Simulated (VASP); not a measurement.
# CuS (Fm-3m) in VASP: single point with r2SCAN

Aim: the single point of CuS with r2SCAN.

Program: VASP 6.6.1. These are calculated values, not measurements. Logs are shortened: lines on timing, memory, paths and dates and some standing lists are left out, and cuts for length are marked.

**1. Starting point**

The structure is cubic, space group Fm-3m (No. 225). Conventional cell: a = 4.880 Å, b = 4.880 Å, c = 4.880 Å, α = 90.00°, β = 90.00°, γ = 90.00°. Around Cu (site symmetry m-3m) lie 6 S at 2.44 Å. S (site symmetry m-3m) is surrounded by 6 Cu at 2.44 Å.

Measurements of this composition are mostly on another form, of space group No. 194.

**2. Single point, r2SCAN**

POSCAR

```
CuS
1.0
    0.0000000000      2.4399030000      2.4399030000
    2.4399030000      0.0000000000      2.4399030000
    2.4399030000      2.4399030000      0.0000000000
Cu S
1 1
Direct
    0.0000000000      0.0000000000      0.0000000000
    0.5000000000      0.5000000000      0.5000000000
```

INCAR.step1

```
PREC     = Accurate       # precision mode
ENCUT    = 520            # plane-wave cutoff, eV
ISMEAR   = -1             # smearing method
SIGMA    = 0.1            # smearing width, eV
LREAL    = F              # projectors in reciprocal space
LASPH    = T              # aspherical terms in the spheres
NELM     = 100            # most SCF steps
NBANDS   = 16             # bands
GGA      = PE             # functional
ALGO     = Normal         # electronic algorithm
EDIFF    = 1E-4           # SCF threshold, eV
LWAVE    = T              # write WAVECAR
LCHARG   = F              # write CHGCAR
```

INCAR.step2

```
PREC     = Accurate       # precision mode
ENCUT    = 520            # plane-wave cutoff, eV
EDIFF    = 1E-7           # SCF threshold, eV
ISMEAR   = -1             # smearing method
SIGMA    = 0.1            # smearing width, eV
LREAL    = F              # projectors in reciprocal space
LASPH    = T              # aspherical terms in the spheres
NELM     = 100            # most SCF steps
ALGO     = Normal         # electronic algorithm
ISIF     = 2              # what is computed and relaxed
LWAVE    = F              # write WAVECAR
LCHARG   = T              # write CHGCAR
METAGGA  = R2SCAN         # meta-GGA
LMIXTAU  = T            
LELF     = T              # ELF
LVHAR    = T            
NBANDS   = 16             # bands
ISTART   = 1
```

KPOINTS

```
regular mesh
0
Gamma
  9 9 9
```

Potentials or basis: VASP PAW PBE potentials, release 64 (Cu, S).

Command:

```sh
> cat potpaw_PBE.64/Cu/POTCAR potpaw_PBE.64/S/POTCAR > POTCAR
> cp INCAR.step1 INCAR
> mpirun -np 1 vasp_std > vasp.out
> cp INCAR.step2 INCAR
> mpirun -np 1 vasp_std > vasp.out
```

OUTCAR:

```text
PREC = Accurate
   ENCUT = 520
   EDIFF = 1E-7
   ISMEAR = -1
   LREAL = F
   LASPH = T
   NELM = 100
   ISIF = 2
   METAGGA = R2SCAN
   ISTART = 1

 ion  position               nearest neighbor table
   1  0.000  0.000  0.000-   2 2.44   2 2.44   2 2.44   2 2.44   2 2.44   2 2.44
   2  0.500  0.500  0.500-   1 2.44   1 2.44   1 2.44   1 2.44   1 2.44   1 2.44

  LATTYP: Found a face centered cubic cell.
 ALAT       =     4.8798060000

  Lattice vectors:

 A1 = (   0.0000000000,   2.4399030000,   2.4399030000)
 A2 = (   2.4399030000,   0.0000000000,   2.4399030000)
 A3 = (   2.4399030000,   2.4399030000,   0.0000000000)

Analysis of symmetry for initial positions (statically):
=====================================================================
 Subroutine PRICEL returns:
 Original cell was already a primitive cell.

 Routine SETGRP: Setting up the symmetry group for a
 face centered cubic supercell.

 Subroutine GETGRP returns: Found 48 space group operations
 (whereof 48 operations were pure point group operations)
 out of a pool of 48 trial point group operations.

The static configuration has the point symmetry O_h .

Analysis of symmetry for dynamics (positions and initial velocities):
=====================================================================
 Subroutine PRICEL returns:
 Original cell was already a primitive cell.

 Routine SETGRP: Setting up the symmetry group for a
 face centered cubic supercell.

 Subroutine GETGRP returns: Found 48 space group operations
 (whereof 48 operations were pure point group operations)
 out of a pool of 48 trial point group operations.

The dynamic configuration has the point symmetry O_h .

 Subroutine INISYM returns: Found 48 space group operations
 (whereof 48 operations are pure point group operations),
 and found     1 'primitive' translations

----------------------------------------------------------------------------------------

                                     Primitive cell

  volume of cell :      29.0501

  direct lattice vectors                    reciprocal lattice vectors
     0.000000000  2.439903000  2.439903000    -0.204926179  0.204926179  0.204926179
     2.439903000  0.000000000  2.439903000     0.204926179 -0.204926179  0.204926179
     2.439903000  2.439903000  0.000000000     0.204926179  0.204926179 -0.204926179

  length of vectors
     3.450543913  3.450543913  3.450543913     0.354942555  0.354942555  0.354942555

  position of ions in fractional coordinates (direct lattice)
     0.000000000  0.000000000  0.000000000
     0.500000000  0.500000000  0.500000000

  ion indices of the primitive-cell ions
   primitive index   ion index
                 1           1
                 2           2

----------------------------------------------------------------------------------------

 KPOINTS: regular mesh

Automatic generation of k-mesh.
 Grid dimensions read from file:
 generate k-points for:    9    9    9

 Generating k-lattice:

  Cartesian coordinates                     Fractional coordinates (reciprocal lattice)
    -0.022769575  0.022769575  0.022769575     0.111111111  0.000000000  0.000000000
     0.022769575 -0.022769575  0.022769575     0.000000000  0.111111111  0.000000000
     0.022769575  0.022769575 -0.022769575     0.000000000  0.000000000  0.111111111

  Length of vectors
     0.039438062  0.039438062  0.039438062

  Shift w.r.t. Gamma in fractional coordinates (k-lattice)
     0.000000000  0.000000000  0.000000000

 Subroutine IBZKPT returns following result:
 ===========================================

 Found     35 irreducible k-points:

 Following reciprocal coordinates:
            Coordinates               Weight
  0.000000  0.000000  0.000000      1.000000
  0.111111  0.000000  0.000000      8.000000
  0.222222  0.000000  0.000000      8.000000
  0.333333  0.000000  0.000000      8.000000
  0.444444  0.000000  0.000000      8.000000
  0.111111  0.111111  0.000000      6.000000
[... 16 lines left out ...]
 -0.333333  0.333333  0.000000     12.000000
  0.444444  0.444444  0.000000      6.000000
 [... further k-points ...]
   k-points           NKPTS =     35   k-points in BZ     NKDIM =     35   number of bands    NBANDS=     16
   number of dos      NEDOS =    301   number of ions     NIONS =      2
   total plane-waves  NPLWV =  21952
   dimension x,y,z NGX =    28 NGY =   28 NGZ =   28
   dimension x,y,z NGXF=    56 NGYF=   56 NGZF=   56
   ions per type =               1   1
   NGX,Y,Z   is equivalent  to a cutoff of  13.49, 13.49, 13.49 a.u.
   NGXF,Y,Z  is equivalent  to a cutoff of  26.98, 26.98, 26.98 a.u.
 SYSTEM =  unknown system
   PREC   = accura    normal or accurate (medium, high low for compatibility)
   ISTART =      1    job   : 0-new  1-cont  2-samecut
   ICHARG =      0    charge: 1-file 2-atom 10-const
   ISPIN  =      1    spin polarized calculation?
   LNONCOLLINEAR =      F non collinear calculations
   LSORBIT =      F    spin-orbit coupling
   LASPH  =      T    aspherical Exc in radial PAW
   ENCUT  =  520.0 eV  38.22 Ry    6.18 a.u.   6.42  6.42  6.42*2*pi/ulx,y,z
   NELM   =    100;   NELMIN=  2; NELMDL=  0     # of ELM steps
   EDIFF  = 0.1E-06   stopping-criterion for ELM
   LREAL  =      F    real-space projection
   EDIFFG = 0.1E-05   stopping-criterion for IOM
   NSW    =      0    number of steps for IOM
   IBRION =     -1    ionic relax: 0-MD 1-quasi-New 2-CG
   NFREE  =      0    steps in history (QN), initial steepest desc. (CG)
   ISIF   =      2    stress and relaxation
   ISYM   =      2    0-nonsym 1-usesym 2-fastsym
   POTIM  = 0.5000    time-step for ionic-motion
   TEBEG  =    0.0;   TEEND  =   0.0 temperature during run
   PSTRESS=    0.0 pullay stress
   NELECT =      17.0000    total number of electrons
   NUPDOWN=      -1.0000    fix difference up-down
   EMIN   =  10.00;   EMAX   =-10.00  energy-range for DOS
   EFERMI =   0.00;   METHOD = LEGACY
   ISMEAR =    -1;   SIGMA  =   0.10  broadening in eV -4-tet -1-fermi 0-gaus
   EFERMI_NEDOS =   21; number of points for ismear=-14 and -15
   IALGO  =     38    algorithm
   IMIX   =      4    mixing-type and parameters
     AMIX     =   0.40;   BMIX     =  1.00
     AMIX_MAG =   1.60;   BMIX_MAG =  1.00
  volume/ion in A,a.u.               =      14.53        98.02
  Fermi-wavevector in a.u.,A,eV,Ry     =   1.369331  2.587661 25.511857  1.875069
  Thomas-Fermi vector in A             =   2.495216
   LORBIT       =      0    0 simple, 1 ext, 2 COOP (PROOUT), +10 PAW based schemes
   METAGGA = R2SCAN    functional components
   LHFCALC =     F    Hartree Fock is set to
   AEXX    =    0.0000 exact exchange contribution
   IVDW    =     0    specifies the selected vdW correction
   LEPSILON=     F    determine dielectric tensor
   LRPA    =     F    only Hartree local field effects (RPA)
 non-spin polarized calculation
  energy-cutoff  :      520.00
  volume of cell :       29.05
 maximum number of plane-waves:       797
 NGX is ok and might be reduce to    28
   NGX = 13   NGY = 13   NGZ = 13

 number of electron      16.9999985 magnetization

 Free energy of the ion-electron system (eV)
  ---------------------------------------------------
  ext. energy  EPLUGINS =         0.00000000
  ---------------------------------------------------
  free energy    TOTEN  =       -19.20805592 eV

  energy without entropy =      -19.17281103  energy(sigma->0) =      -19.19043348

 E-fermi :   6.7192     XC(G=0): -12.0563

 val. band max:        6.7159545520   @ k =   0.2222   0.0000   0.0000
 cond. band min:       6.7997056602   @ k =  -0.4444   0.2222   0.1111
 fundamental gap:      0.0837511082
 Fermi energy:         6.7192422498

 k-point     1 :       0.0000    0.0000    0.0000
  band No.  band energies     occupation
      1      -8.7230      2.00000
      2       3.6837      2.00000
      3       3.6837      2.00000
      4       3.6837      2.00000
      5       3.7125      2.00000
      6       3.7125      2.00000
[... 8 lines left out ...]
     15      20.3969      0.00000
     16      20.5569      0.00000

 k-point     2 :       0.1111    0.0000    0.0000
  band No.  band energies     occupation
      1      -8.5579      2.00000
      2       3.4332      2.00000
      3       3.4333      2.00000
      4       3.4488      2.00000
      5       3.7342      2.00000
      6       3.7342      2.00000
[... 8 lines left out ...]
     15      18.7970      0.00000
     16      20.9532      0.00000

 k-point     3 :       0.2222    0.0000    0.0000
  band No.  band energies     occupation
      1      -8.0918      2.00000
      2       2.2737      2.00000
      3       2.9296      2.00000
      4       2.9297      2.00000
      5       3.8544      2.00000
      6       3.8544      2.00000
[... 8 lines left out ...]
     15      18.7912      0.00000
     16      20.5092      0.00000

 k-point     4 :       0.3333    0.0000    0.0000
  band No.  band energies     occupation
      1      -7.4389      2.00000
      2       0.6559      2.00000
      3       2.5057      2.00000
      4       2.5058      2.00000
      5       3.9966      2.00000
      6       3.9967      2.00000
[... 8 lines left out ...]
     15      20.1203      0.00000
     16      20.6636      0.00000

 k-point     5 :       0.4444    0.0000    0.0000
  band No.  band energies     occupation
      1      -6.8894      2.00000
      2      -0.4558      2.00000
      3       2.2743      2.00000
      4       2.2744      2.00000
      5       4.0927      2.00000
      6       4.0927      2.00000
[... 8 lines left out ...]
     15      21.5985      0.00000
     16      21.8802      0.00000

 k-point     6 :       0.1111    0.1111    0.0000
  band No.  band energies     occupation
      1      -8.5046      2.00000
      2       3.0514      2.00000
      3       3.6017      2.00000
      4       3.6018      2.00000
      5       3.6338      2.00000
      6       3.7369      2.00000
[... 8 lines left out ...]
     15      20.5976      0.00000
     16      22.2013      0.00000
[... 267 lines left out ...]
 k-point    21 :       0.4444    0.3333    0.0000
  band No.  band energies     occupation
      1      -6.7579      2.00000
      2       0.7386      2.00000
      3       2.7241      2.00000
      4       3.1214      2.00000
      5       3.7056      2.00000
      6       4.1031      2.00000
[... 8 lines left out ...]
     15      23.0702      0.00000
     16      25.3445      0.00000

 k-point    22 :      -0.4444    0.3333    0.0000
  band No.  band energies     occupation
      1      -6.4802      2.00000
      2       0.7920      2.00000
      3       1.7222      2.00000
      4       2.6981      2.00000
      5       3.8975      2.00000
      6       4.1626      2.00000
[... 8 lines left out ...]
     15      22.2963      0.00000
     16      25.8639      0.00000

 k-point    23 :      -0.3333    0.3333    0.0000
  band No.  band energies     occupation
      1      -6.4789      2.00000
      2       0.7093      2.00000
      3       1.3804      2.00000
      4       2.4253      2.00000
      5       4.0618      2.00000
      6       4.1087      2.00000
[... 8 lines left out ...]
     15      21.1315      0.00000
     16      26.8708      0.00000

 k-point    24 :       0.4444    0.4444    0.0000
  band No.  band energies     occupation
      1      -6.5772      2.00000
      2       0.6475      2.00000
      3       3.2617      2.00000
      4       3.6009      2.00000
      5       3.6009      2.00000
      6       3.9148      2.00000
[... 8 lines left out ...]
     15      22.9144      0.00000
     16      24.5053      0.00000

 [... further k-points ...]

------------------------ aborting loop because EDIFF is reached ----------------------------------------

  FORCE on cell =-STRESS in cart. coord.  units (eV):
  Direction    XX          YY          ZZ          XY          YZ          ZX
  --------------------------------------------------------------------------------------
  -------------------------------------------------------------------------------------
  Total       -0.2300999     -0.2300999     -0.2300999     -0.0000000      0.0000000      0.0000000
  in kB      -12.6905173    -12.6905173    -12.6905173     -0.0000000      0.0000000      0.0000000
  external PRESSURE =     -12.6905173 kB  Pullay stress =       0.0000000 kB

 VOLUME and BASIS-vectors are now :
 -----------------------------------------------------------------------------
  energy-cutoff  :      520.00
  volume of cell :       29.05
      direct lattice vectors                 reciprocal lattice vectors
     0.000000000  2.439903000  2.439903000    -0.204926179  0.204926179  0.204926179
     2.439903000  0.000000000  2.439903000     0.204926179 -0.204926179  0.204926179
     2.439903000  2.439903000  0.000000000     0.204926179  0.204926179 -0.204926179

 POSITION                                       TOTAL-FORCE (eV/Angst)
 -----------------------------------------------------------------------------------
      0.00000      0.00000      0.00000         0.000000     -0.000000      0.000000
      2.43990      2.43990      2.43990         0.000000      0.000000     -0.000000
 -----------------------------------------------------------------------------------
    total drift:                               -0.000000      0.000000      0.000000

  FREE ENERGIE OF THE ION-ELECTRON SYSTEM (eV)
  ---------------------------------------------------
  free  energy   TOTEN  =       -19.2080559202 eV

  energy  without entropy=      -19.1728110342  energy(sigma->0) =      -19.19043348
```

It took 46 s on 1 thread of Intel Xeon 6975P-C (Granite Rapids), shared host; peak memory 0.17 GiB.

What came out:

| Property | Result |
| --- | --- |
| Free energy | -19.2081 eV |
| Pressure | -1.3 GPa |
| Band gap on the k mesh | none (metal or under the smearing width) |

Levels at points of the mesh, in eV from the Fermi level:
```tsv
k point	band 7	band 8	band 9	band 10	band 11	band 12
(0.00, 0.00, 0.00)	-0.94	-0.94	-0.94	4.49	10.16	10.16
```

Caveat: the PAW data sets were made with another functional, which shifts forces and pressure a little; the run has no spin polarisation.
